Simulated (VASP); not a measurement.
Here is a VASP 6.6.1 calculation.

Contents of INCAR:

```
PREC     = Accurate       # precision mode
ENCUT    = 520            # plane-wave cutoff, eV
EDIFF    = 1E-6           # SCF threshold, eV
ISMEAR   = 1              # smearing method
SIGMA    = 0.15           # smearing width, eV
LREAL    = False          # projectors in reciprocal space
LASPH    = True           # aspherical terms in the spheres
NELM     = 100            # most SCF steps
ALGO     = Fast           # electronic algorithm
ISIF     = 2              # what is computed and relaxed
LWAVE    = False          # write WAVECAR
LCHARG   = False          # write CHGCAR
GGA      = PE             # functional
NBANDS   = 24             # bands
```

KPOINTS

```
regular mesh
0
Gamma
  3 3 3
```

Contents of POSCAR:

```
MgSi2P4
1.0
    0.0000000000      5.7294450000      0.0000002800
    5.7294450000      0.0000000000      0.0000002800
    2.8647227500      2.8647227500     -5.0492007200
P Si Mg
4 2 1
Direct
    0.7271008280      0.0059678038      0.2863239719
    0.8697773929      0.8932950286      0.7365760840
   -0.0242403068      0.6927092406      0.2887516793
    0.3897687093      0.3446191355      0.7446834488
    0.0450208934      0.0389847066     -0.0964410019
    0.7463294725      0.2389660193      0.5045145593
    0.2757038485      0.7492689146      0.4534141964
```

Potentials or basis: VASP PAW PBE potentials, release 64 (P, Si, Mg).

Run with:

```sh
$ cat potpaw_PBE.64/P/POTCAR potpaw_PBE.64/Si/POTCAR potpaw_PBE.64/Mg/POTCAR > POTCAR
$ mpirun -np 1 vasp_std > vasp.out
```

(1) Predict the band gap on the k mesh.

(2) What does it give for the pressure?

Answers

(1) 1.17 eV, direct.

(2) 2.0 GPa.

Caveat: the k mesh is coarse (spacing up to 0.42 Å⁻¹), so the values aren't converged.

The PBE single point behind this (7 atoms in its input) needed 49 s of wall time on one MPI rank of AMD EPYC 9R45 (Zen 5). The host was shared with other jobs.
